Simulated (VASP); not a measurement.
# HfMg3 (I4/mmm) in VASP: reference runs

Reference runs on HfMg3: the cell as given and a disturbed copy, and energy against volume gives the equilibrium volume and stiffness.

Program: VASP 6.6.1. These are calculated values, not measurements. Logs are shortened: lines on timing, memory, paths and dates and some standing lists are left out, and cuts for length are marked.

**1. The crystal as given**

Symmetry: I4/mmm, No. 139, tetragonal system. Conventional cell: a = 4.453 Å, b = 4.453 Å, c = 8.969 Å, α = 90.00°, β = 90.00°, γ = 90.00°. Hf (site symmetry 4/mmm) has 12 Mg at 3.15 to 3.16 Å as nearest neighbours. Mg (site symmetry -4m2) has 8 Mg at 3.15 to 3.16 Å and 4 Hf at 3.16 Å as nearest neighbours. Mg (site symmetry 4/mmm) is surrounded by 4 Hf at 3.15 Å and 8 Mg at 3.16 Å.

The cell comes from a database or a generator and needn't be the stable form of this composition.

**2. Single point, PBE**

INCAR reads:

```
  PREC = Accurate
  ENCUT = 520
  EDIFF = 1E-7
  ISMEAR = -1
  SIGMA = 0.05
  LREAL = False
  LASPH = True
  NELM = 80
  ALGO = Normal
  ISIF = 2
  LWAVE = False
  LCHARG = False
  GGA = PE
  NBANDS = 16
```

KPOINTS reads:

```
regular mesh
0
Gamma
  8 8 8
```

POSCAR reads:

```
HfMg3
1.0
   -2.2263530000      2.2263530000      4.4846200000
    2.2263530000     -2.2263530000      4.4846200000
    2.2263530000      2.2263530000     -4.4846200000
Hf Mg
1 3
Direct
    0.0000000000      0.0000000000      0.0000000000
    0.7500000000      0.2500000000      0.5000000000
    0.2500000000      0.7500000000      0.5000000000
    0.5000000000      0.5000000000      0.0000000000
```

Potentials or basis: VASP PAW PBE potentials, release 64 (Hf_pv, Mg).

The run is started by

```
$ cat potpaw_PBE.64/Hf_pv/POTCAR potpaw_PBE.64/Mg/POTCAR > POTCAR
$ mpirun -np 1 vasp_std > vasp.out
```

OUTCAR:

```text
PREC = Accurate
   ENCUT = 520
   EDIFF = 1E-7
   ISMEAR = -1
   LREAL = False
   LASPH = True
   NELM = 80
   ISIF = 2
   GGA = PE

 ion  position               nearest neighbor table
   1  0.000  0.000  0.000-   4 3.15   4 3.15   4 3.15   4 3.15   3 3.16   2 3.16   3 3.16   2 3.16
                             2 3.16   2 3.16   3 3.16   3 3.16
   2  0.750  0.250  0.500-   3 3.15   3 3.15   3 3.15   3 3.15   4 3.16   1 3.16   4 3.16   1 3.16
                             4 3.16   4 3.16   1 3.16   1 3.16
   3  0.250  0.750  0.500-   2 3.15   2 3.15   2 3.15   2 3.15   4 3.16   1 3.16   4 3.16   1 3.16
                             1 3.16   1 3.16   4 3.16   4 3.16
   4  0.500  0.500  0.000-   1 3.15   1 3.15   1 3.15   1 3.15   3 3.16   2 3.16   3 3.16   2 3.16
                             3 3.16   3 3.16   2 3.16   2 3.16

  LATTYP: Found a body centered tetragonal cell.
 ALAT       =     4.4527060000
 C/A-ratio  =     2.0143346540

  Lattice vectors:

 A1 = (  -2.2263530000,   2.2263530000,   4.4846200000)
 A2 = (   2.2263530000,  -2.2263530000,   4.4846200000)
 A3 = (   2.2263530000,   2.2263530000,  -4.4846200000)

Analysis of symmetry for initial positions (statically):
=====================================================================
 Subroutine PRICEL returns:
 Original cell was already a primitive cell.

 Routine SETGRP: Setting up the symmetry group for a
 body centered tetragonal supercell.

 Subroutine GETGRP returns: Found 16 space group operations
 (whereof 16 operations were pure point group operations)
 out of a pool of 16 trial point group operations.

The static configuration has the point symmetry D_4h.

Analysis of symmetry for dynamics (positions and initial velocities):
=====================================================================
 Subroutine PRICEL returns:
 Original cell was already a primitive cell.

 Routine SETGRP: Setting up the symmetry group for a
 body centered tetragonal supercell.

 Subroutine GETGRP returns: Found 16 space group operations
 (whereof 16 operations were pure point group operations)
 out of a pool of 16 trial point group operations.

The dynamic configuration has the point symmetry D_4h.

 Subroutine INISYM returns: Found 16 space group operations
 (whereof 16 operations are pure point group operations),
 and found     1 'primitive' translations

----------------------------------------------------------------------------------------

                                     Primitive cell

  volume of cell :      88.9147

  direct lattice vectors                    reciprocal lattice vectors
    -2.226353000  2.226353000  4.484620000     0.000000000  0.224582535  0.111492167
     2.226353000 -2.226353000  4.484620000     0.224582535  0.000000000  0.111492167
     2.226353000  2.226353000 -4.484620000     0.224582535  0.224582535  0.000000000

  length of vectors
     5.479517488  5.479517488  5.479517488     0.250734557  0.250734557  0.317607667

  position of ions in fractional coordinates (direct lattice)
     0.000000000  0.000000000  0.000000000
     0.750000000  0.250000000  0.500000000
     0.250000000  0.750000000  0.500000000
     0.500000000  0.500000000  0.000000000

  ion indices of the primitive-cell ions
   primitive index   ion index
                 1           1
                 2           2
                 3           3
                 4           4

----------------------------------------------------------------------------------------

 KPOINTS: regular mesh

Automatic generation of k-mesh.
 Grid dimensions read from file:
 generate k-points for:    8    8    8

 Generating k-lattice:

  Cartesian coordinates                     Fractional coordinates (reciprocal lattice)
     0.000000000  0.028072817  0.013936521     0.125000000  0.000000000  0.000000000
     0.028072817  0.000000000  0.013936521     0.000000000  0.125000000  0.000000000
     0.028072817  0.028072817  0.000000000     0.000000000  0.000000000  0.125000000

  Length of vectors
     0.031341820  0.031341820  0.039700958

  Shift w.r.t. Gamma in fractional coordinates (k-lattice)
     0.000000000  0.000000000  0.000000000

 Subroutine IBZKPT returns following result:
 ===========================================

 Found     59 irreducible k-points:

 Following reciprocal coordinates:
            Coordinates               Weight
  0.000000  0.000000  0.000000      1.000000
  0.125000  0.000000  0.000000      8.000000
  0.250000  0.000000  0.000000      8.000000
  0.375000  0.000000 -0.000000      8.000000
  0.500000  0.000000  0.000000      4.000000
  0.125000  0.125000  0.000000      8.000000
[... 16 lines left out ...]
  0.250000  0.125000  0.125000     16.000000
  0.375000  0.125000  0.125000      8.000000
 [... further k-points ...]
   k-points           NKPTS =     59   k-points in BZ     NKDIM =     59   number of bands    NBANDS=     16
   number of dos      NEDOS =    301   number of ions     NIONS =      4
   total plane-waves  NPLWV =  74088
   dimension x,y,z NGX =    42 NGY =   42 NGZ =   42
   dimension x,y,z NGXF=    84 NGYF=   84 NGZF=   84
   ions per type =               1   3
   NGX,Y,Z   is equivalent  to a cutoff of  12.74, 12.74, 12.74 a.u.
   NGXF,Y,Z  is equivalent  to a cutoff of  25.49, 25.49, 25.49 a.u.
 SYSTEM =  unknown system
   PREC   = accura    normal or accurate (medium, high low for compatibility)
   ISTART =      0    job   : 0-new  1-cont  2-samecut
   ICHARG =      2    charge: 1-file 2-atom 10-const
   ISPIN  =      1    spin polarized calculation?
   LNONCOLLINEAR =      F non collinear calculations
   LSORBIT =      F    spin-orbit coupling
   LASPH  =      T    aspherical Exc in radial PAW
   ENCUT  =  520.0 eV  38.22 Ry    6.18 a.u.  10.19 10.19 10.19*2*pi/ulx,y,z
   NELM   =     80;   NELMIN=  2; NELMDL= -5     # of ELM steps
   EDIFF  = 0.1E-06   stopping-criterion for ELM
   LREAL  =      F    real-space projection
   EDIFFG = 0.1E-05   stopping-criterion for IOM
   NSW    =      0    number of steps for IOM
   IBRION =     -1    ionic relax: 0-MD 1-quasi-New 2-CG
   NFREE  =      0    steps in history (QN), initial steepest desc. (CG)
   ISIF   =      2    stress and relaxation
   ISYM   =      2    0-nonsym 1-usesym 2-fastsym
   POTIM  = 0.5000    time-step for ionic-motion
   TEBEG  =    0.0;   TEEND  =   0.0 temperature during run
   PSTRESS=    0.0 pullay stress
   NELECT =      16.0000    total number of electrons
   NUPDOWN=      -1.0000    fix difference up-down
   EMIN   =  10.00;   EMAX   =-10.00  energy-range for DOS
   EFERMI =   0.00;   METHOD = LEGACY
   ISMEAR =    -1;   SIGMA  =   0.05  broadening in eV -4-tet -1-fermi 0-gaus
   EFERMI_NEDOS =   21; number of points for ismear=-14 and -15
   IALGO  =     38    algorithm
   IMIX   =      4    mixing-type and parameters
     AMIX     =   0.40;   BMIX     =  1.00
     AMIX_MAG =   1.60;   BMIX_MAG =  1.00
  volume/ion in A,a.u.               =      22.23       150.01
  Fermi-wavevector in a.u.,A,eV,Ry     =   0.924252  1.746582 11.622657  0.854241
  Thomas-Fermi vector in A             =   2.049977
   LORBIT       =      0    0 simple, 1 ext, 2 COOP (PROOUT), +10 PAW based schemes
   GGA     = PE    functional components
   LHFCALC =     F    Hartree Fock is set to
   AEXX    =    0.0000 exact exchange contribution
   IVDW    =     0    specifies the selected vdW correction
   LEPSILON=     F    determine dielectric tensor
   LRPA    =     F    only Hartree local field effects (RPA)
 non-spin polarized calculation
  energy-cutoff  :      520.00
  volume of cell :       88.91
 maximum number of plane-waves:      2437
 NGX is ok and might be reduce to    42
   NGX = 21   NGY = 21   NGZ = 21

 number of electron      15.9999999 magnetization

 Free energy of the ion-electron system (eV)
  ---------------------------------------------------
  ext. energy  EPLUGINS =         0.00000000
  ---------------------------------------------------
  free energy    TOTEN  =       -13.47724555 eV

  energy without entropy =      -13.44330254  energy(sigma->0) =      -13.46027404

 E-fermi :   3.0219     XC(G=0):  -9.3147

 val. band max:        3.0214363034   @ k =  -0.2500   0.2500   0.2500
 cond. band min:       3.0327092132   @ k =  -0.1250   0.2500   0.1250
 fundamental gap:      0.0112729098
 Fermi energy:         3.0218812505

 k-point     1 :       0.0000    0.0000    0.0000
  band No.  band energies     occupation
      1     -28.1679      2.00000
      2     -28.1064      2.00000
      3     -28.1064      2.00000
      4      -3.8318      2.00000
      5       2.1518      2.00000
      6       2.2878      2.00000
[... 8 lines left out ...]
     15       7.5951      0.00000
     16       8.6784      0.00000

 k-point     2 :       0.1250    0.0000    0.0000
  band No.  band energies     occupation
      1     -28.1679      2.00000
      2     -28.1079      2.00000
      3     -28.1064      2.00000
      4      -3.6668      2.00000
      5       1.9199      2.00000
      6       2.1417      2.00000
[... 8 lines left out ...]
     15       8.0798      0.00000
     16       8.6269      0.00000

 k-point     3 :       0.2500    0.0000    0.0000
  band No.  band energies     occupation
      1     -28.1679      2.00000
      2     -28.1114      2.00000
      3     -28.1062      2.00000
      4      -3.1802      2.00000
      5       1.0600      2.00000
      6       1.7071      2.00000
[... 8 lines left out ...]
     15       8.6406      0.00000
     16       8.8146      0.00000
[... 362 lines left out ...]
 k-point    23 :       0.2500    0.1250    0.1250
  band No.  band energies     occupation
      1     -28.1675      2.00000
      2     -28.1145      2.00000
      3     -28.1108      2.00000
      4      -1.9101      2.00000
      5       0.2568      2.00000
      6       1.5293      2.00000
[... 8 lines left out ...]
     15       8.2263      0.00000
     16       9.4112      0.00000

 k-point    24 :       0.3750    0.1250    0.1250
  band No.  band energies     occupation
      1     -28.1675      2.00000
      2     -28.1159      2.00000
      3     -28.1106      2.00000
      4      -1.0279      2.00000
      5      -0.7738      2.00000
      6       1.6699      2.00000
[... 8 lines left out ...]
     15       8.4707      0.00000
     16       9.3041      0.00000

 [... further k-points ...]

------------------------ aborting loop because EDIFF is reached ----------------------------------------

  FORCE on cell =-STRESS in cart. coord.  units (eV):
  Direction    XX          YY          ZZ          XY          YZ          ZX
  --------------------------------------------------------------------------------------
  -------------------------------------------------------------------------------------
  Total        0.2264082      0.2264082     -0.7037793      0.0000000      0.0000000      0.0000000
  in kB        4.0797081      4.0797081    -12.6815809      0.0000000      0.0000000      0.0000000
  external PRESSURE =      -1.5073883 kB  Pullay stress =       0.0000000 kB

 VOLUME and BASIS-vectors are now :
 -----------------------------------------------------------------------------
  energy-cutoff  :      520.00
  volume of cell :       88.91
      direct lattice vectors                 reciprocal lattice vectors
    -2.226353000  2.226353000  4.484620000     0.000000000  0.224582535  0.111492167
     2.226353000 -2.226353000  4.484620000     0.224582535  0.000000000  0.111492167
     2.226353000  2.226353000 -4.484620000     0.224582535  0.224582535  0.000000000

 POSITION                                       TOTAL-FORCE (eV/Angst)
 -----------------------------------------------------------------------------------
      0.00000      0.00000      0.00000        -0.000000      0.000000      0.000000
     -0.00000      2.22635      2.24231         0.000000     -0.000000     -0.000000
      2.22635     -0.00000      2.24231        -0.000000      0.000000      0.000000
      0.00000      0.00000      4.48462        -0.000000      0.000000      0.000000
 -----------------------------------------------------------------------------------
    total drift:                               -0.000000     -0.000000      0.000000

  FREE ENERGIE OF THE ION-ELECTRON SYSTEM (eV)
  ---------------------------------------------------
  free  energy   TOTEN  =       -13.4772455519 eV

  energy  without entropy=      -13.4433025381  energy(sigma->0) =      -13.46027404
```

Wall time 76 s (1 thread of AMD EPYC 9R14 (Zen 4), shared host); peak memory 0.27 GiB.

What came out:

| Item | Value |
| --- | --- |
| Free energy | -13.4772 eV |
| Pressure | -0.2 GPa |
| Band gap on the k mesh | none (metal or under the smearing width) |

Stress tensor (GPa, compression positive):
```
 0.41  0.00  0.00
 0.00  0.41  0.00
 0.00  0.00 -1.27
```

**3. Single point, PBE (atoms moved at random, drawn with an rms of 0.05 Å)**

INCAR reads:

```
SYSTEM = HfMg3
PREC = Accurate
ENCUT = 520
EDIFF = 1E-7
ISMEAR = -1
SIGMA = 0.05
LREAL = .FALSE.
LASPH = .TRUE.
NELM = 60
ALGO = Normal
ISIF = 2
LWAVE = .FALSE.
LCHARG = .FALSE.
GGA = PE
NBANDS = 16
```

KPOINTS reads:

```
regular mesh
0
G
  8 8 8
  0 0 0
```

POSCAR reads:

```
HfMg3
1.0
   -2.2263530000      2.2263530000      4.4846200000
    2.2263530000     -2.2263530000      4.4846200000
    2.2263530000      2.2263530000     -4.4846200000
Hf Mg
1 3
Direct
    0.0124840000      0.0102330000      0.0183790000
    0.7654620000      0.2514910000      0.5210720000
    0.2509510000      0.7651820000      0.5091930000
    0.4994420000      0.4903530000     -0.0078160000
```

Potentials or basis: VASP PAW PBE potentials, release 64 (Hf_pv, Mg).

The run is started by

```
$ cat potpaw_PBE.64/Hf_pv/POTCAR potpaw_PBE.64/Mg/POTCAR > POTCAR
$ mpirun -np 1 vasp_std > vasp.out
```

OUTCAR:

```text
SYSTEM = HfMg3
   PREC = Accurate
   ENCUT = 520
   EDIFF = 1E-7
   ISMEAR = -1
   LREAL = .FALSE.
   LASPH = .TRUE.
   NELM = 60
   ISIF = 2
   GGA = PE

 ion  position               nearest neighbor table
   1  0.012  0.010  0.018-   4 3.07   2 3.11   3 3.11   4 3.13   2 3.16   3 3.16   4 3.17   2 3.17
                             3 3.18   3 3.19   2 3.20   4 3.23
   2  0.765  0.251  0.521-   3 3.06   1 3.11   3 3.11   4 3.11   4 3.12   1 3.16   1 3.17   3 3.19
                             4 3.19   1 3.20   4 3.22   3 3.24
[... 662 lines left out ...]
  Direction    XX          YY          ZZ          XY          YZ          ZX
  --------------------------------------------------------------------------------------
  -------------------------------------------------------------------------------------
  Total        0.2358606      0.3818974     -0.6490175      0.0196105     -0.1526789     -0.0480898
  in kB        4.2500326      6.8815077    -11.6948126      0.3533666     -2.7511599     -0.8665422
  external PRESSURE =      -0.1877574 kB  Pullay stress =       0.0000000 kB

 VOLUME and BASIS-vectors are now :
 -----------------------------------------------------------------------------
  energy-cutoff  :      520.00
  volume of cell :       88.91
      direct lattice vectors                 reciprocal lattice vectors
    -2.226353000  2.226353000  4.484620000     0.000000000  0.224582535  0.111492167
     2.226353000 -2.226353000  4.484620000     0.224582535  0.000000000  0.111492167
     2.226353000  2.226353000 -4.484620000     0.224582535  0.224582535  0.000000000

 POSITION                                       TOTAL-FORCE (eV/Angst)
 -----------------------------------------------------------------------------------
      0.03591      0.04593      0.01945        -0.199268     -0.151375     -0.057299
      0.01581      2.30437      2.22384         0.029937     -0.223004      0.111379
      2.27850     -0.01122      2.27343        -0.149807      0.211304     -0.108109
      2.18872      2.22919     -0.01071         0.319138      0.163075      0.054028
 -----------------------------------------------------------------------------------
    total drift:                               -0.000009     -0.000004      0.000031

  FREE ENERGIE OF THE ION-ELECTRON SYSTEM (eV)
  ---------------------------------------------------
  free  energy   TOTEN  =       -13.4476391486 eV

  energy  without entropy=      -13.4136796322  energy(sigma->0) =      -13.43065939
```

OSZICAR:

```text
N       E                     dE             d eps       ncg     rms          rms(c)
DAV:   1     0.228878430764E+02    0.22888E+02   -0.69701E+03  8768   0.809E+02
DAV:   2    -0.128418794822E+02   -0.35730E+02   -0.33793E+02 11168   0.152E+02
DAV:   3    -0.140924680162E+02   -0.12506E+01   -0.12308E+01 11216   0.187E+01
DAV:   4    -0.141075561114E+02   -0.15088E-01   -0.15074E-01  9992   0.254E+00
DAV:   5    -0.141077908385E+02   -0.23473E-03   -0.23470E-03 11488   0.289E-01    0.311E+01
DAV:   6    -0.135033011320E+02    0.60449E+00   -0.12490E+00  9880   0.522E+00    0.202E+01
DAV:   7    -0.134537637165E+02    0.49537E-01   -0.23618E-01 11480   0.257E+00    0.262E+00
DAV:   8    -0.134479299099E+02    0.58338E-02   -0.17169E-02  9344   0.671E-01    0.441E-01
DAV:   9    -0.134476543264E+02    0.27558E-03   -0.17552E-03 10560   0.230E-01    0.251E-01
DAV:  10    -0.134476443698E+02    0.99566E-05   -0.11650E-04 10912   0.602E-02    0.892E-02
DAV:  11    -0.134476395345E+02    0.48353E-05   -0.12004E-05  9504   0.246E-02    0.246E-02
DAV:  12    -0.134476391956E+02    0.33893E-06   -0.10611E-06 11328   0.576E-03    0.103E-02
DAV:  13    -0.134476391486E+02    0.47051E-07   -0.22017E-07  9328   0.214E-03
   1 F= -.13447639E+02 E0= -.13430659E+02  d E =-.339595E-01
```

It took 5 min on 1 thread of AMD EPYC 9R14 (Zen 4), shared host; peak memory 0.51 GiB.

Results:

- Free energy: -13.4476 eV
- Pressure: 0.0 GPa
- Largest force: 0.362 eV/Å
- Band gap on the k mesh: none (metal or under the smearing width)

Forces in eV/Å, atoms in the order of the input:
```
Hf  -0.199 -0.151 -0.057
Mg   0.030 -0.223  0.111
Mg  -0.150  0.211 -0.108
Mg   0.319  0.163  0.054
```

**4. Equation of state, PBE, 20.89 Å³/atom (volume scaled by 0.94)**

INCAR reads:

```
PREC     = Accurate       # precision mode
ENCUT    = 520            # plane-wave cutoff, eV
EDIFF    = 1E-7           # SCF threshold, eV
ISMEAR   = -1             # smearing method
SIGMA    = 0.05           # smearing width, eV
LREAL    = False          # projectors in reciprocal space
LASPH    = True           # aspherical terms in the spheres
NELM     = 100            # most SCF steps
ALGO     = Normal         # electronic algorithm
ISIF     = 2              # what is computed and relaxed
LWAVE    = False          # write WAVECAR
LCHARG   = False          # write CHGCAR
GGA      = PE             # functional
NBANDS   = 16             # bands
```

KPOINTS reads:

```
regular mesh
0
Gamma
  8 8 8
```

POSCAR reads:

```
HfMg3
1.0
   -2.1809044719      2.1809044719      4.3930714549
    2.1809044719     -2.1809044719      4.3930714549
    2.1809044719      2.1809044719     -4.3930714549
Hf Mg
1 3
Direct
    0.0000000000      0.0000000000      0.0000000000
    0.7500000000      0.2500000000      0.5000000000
    0.2500000000      0.7500000000      0.5000000000
    0.5000000000      0.5000000000      0.0000000000
```

The run is started by

```
$ cat potpaw_PBE.64/Hf_pv/POTCAR potpaw_PBE.64/Mg/POTCAR > POTCAR
$ mpirun -np 1 vasp_std > vasp.out
```

It took 64 s on 1 thread of AMD EPYC 9R14 (Zen 4), shared host; peak memory 0.25 GiB.

The run converged. Its results:

* Free energy: -13.4235 eV
* Pressure: 3.5 GPa
* Band gap on the k mesh: none (metal or under the smearing width)

[end of part 1 of 2]
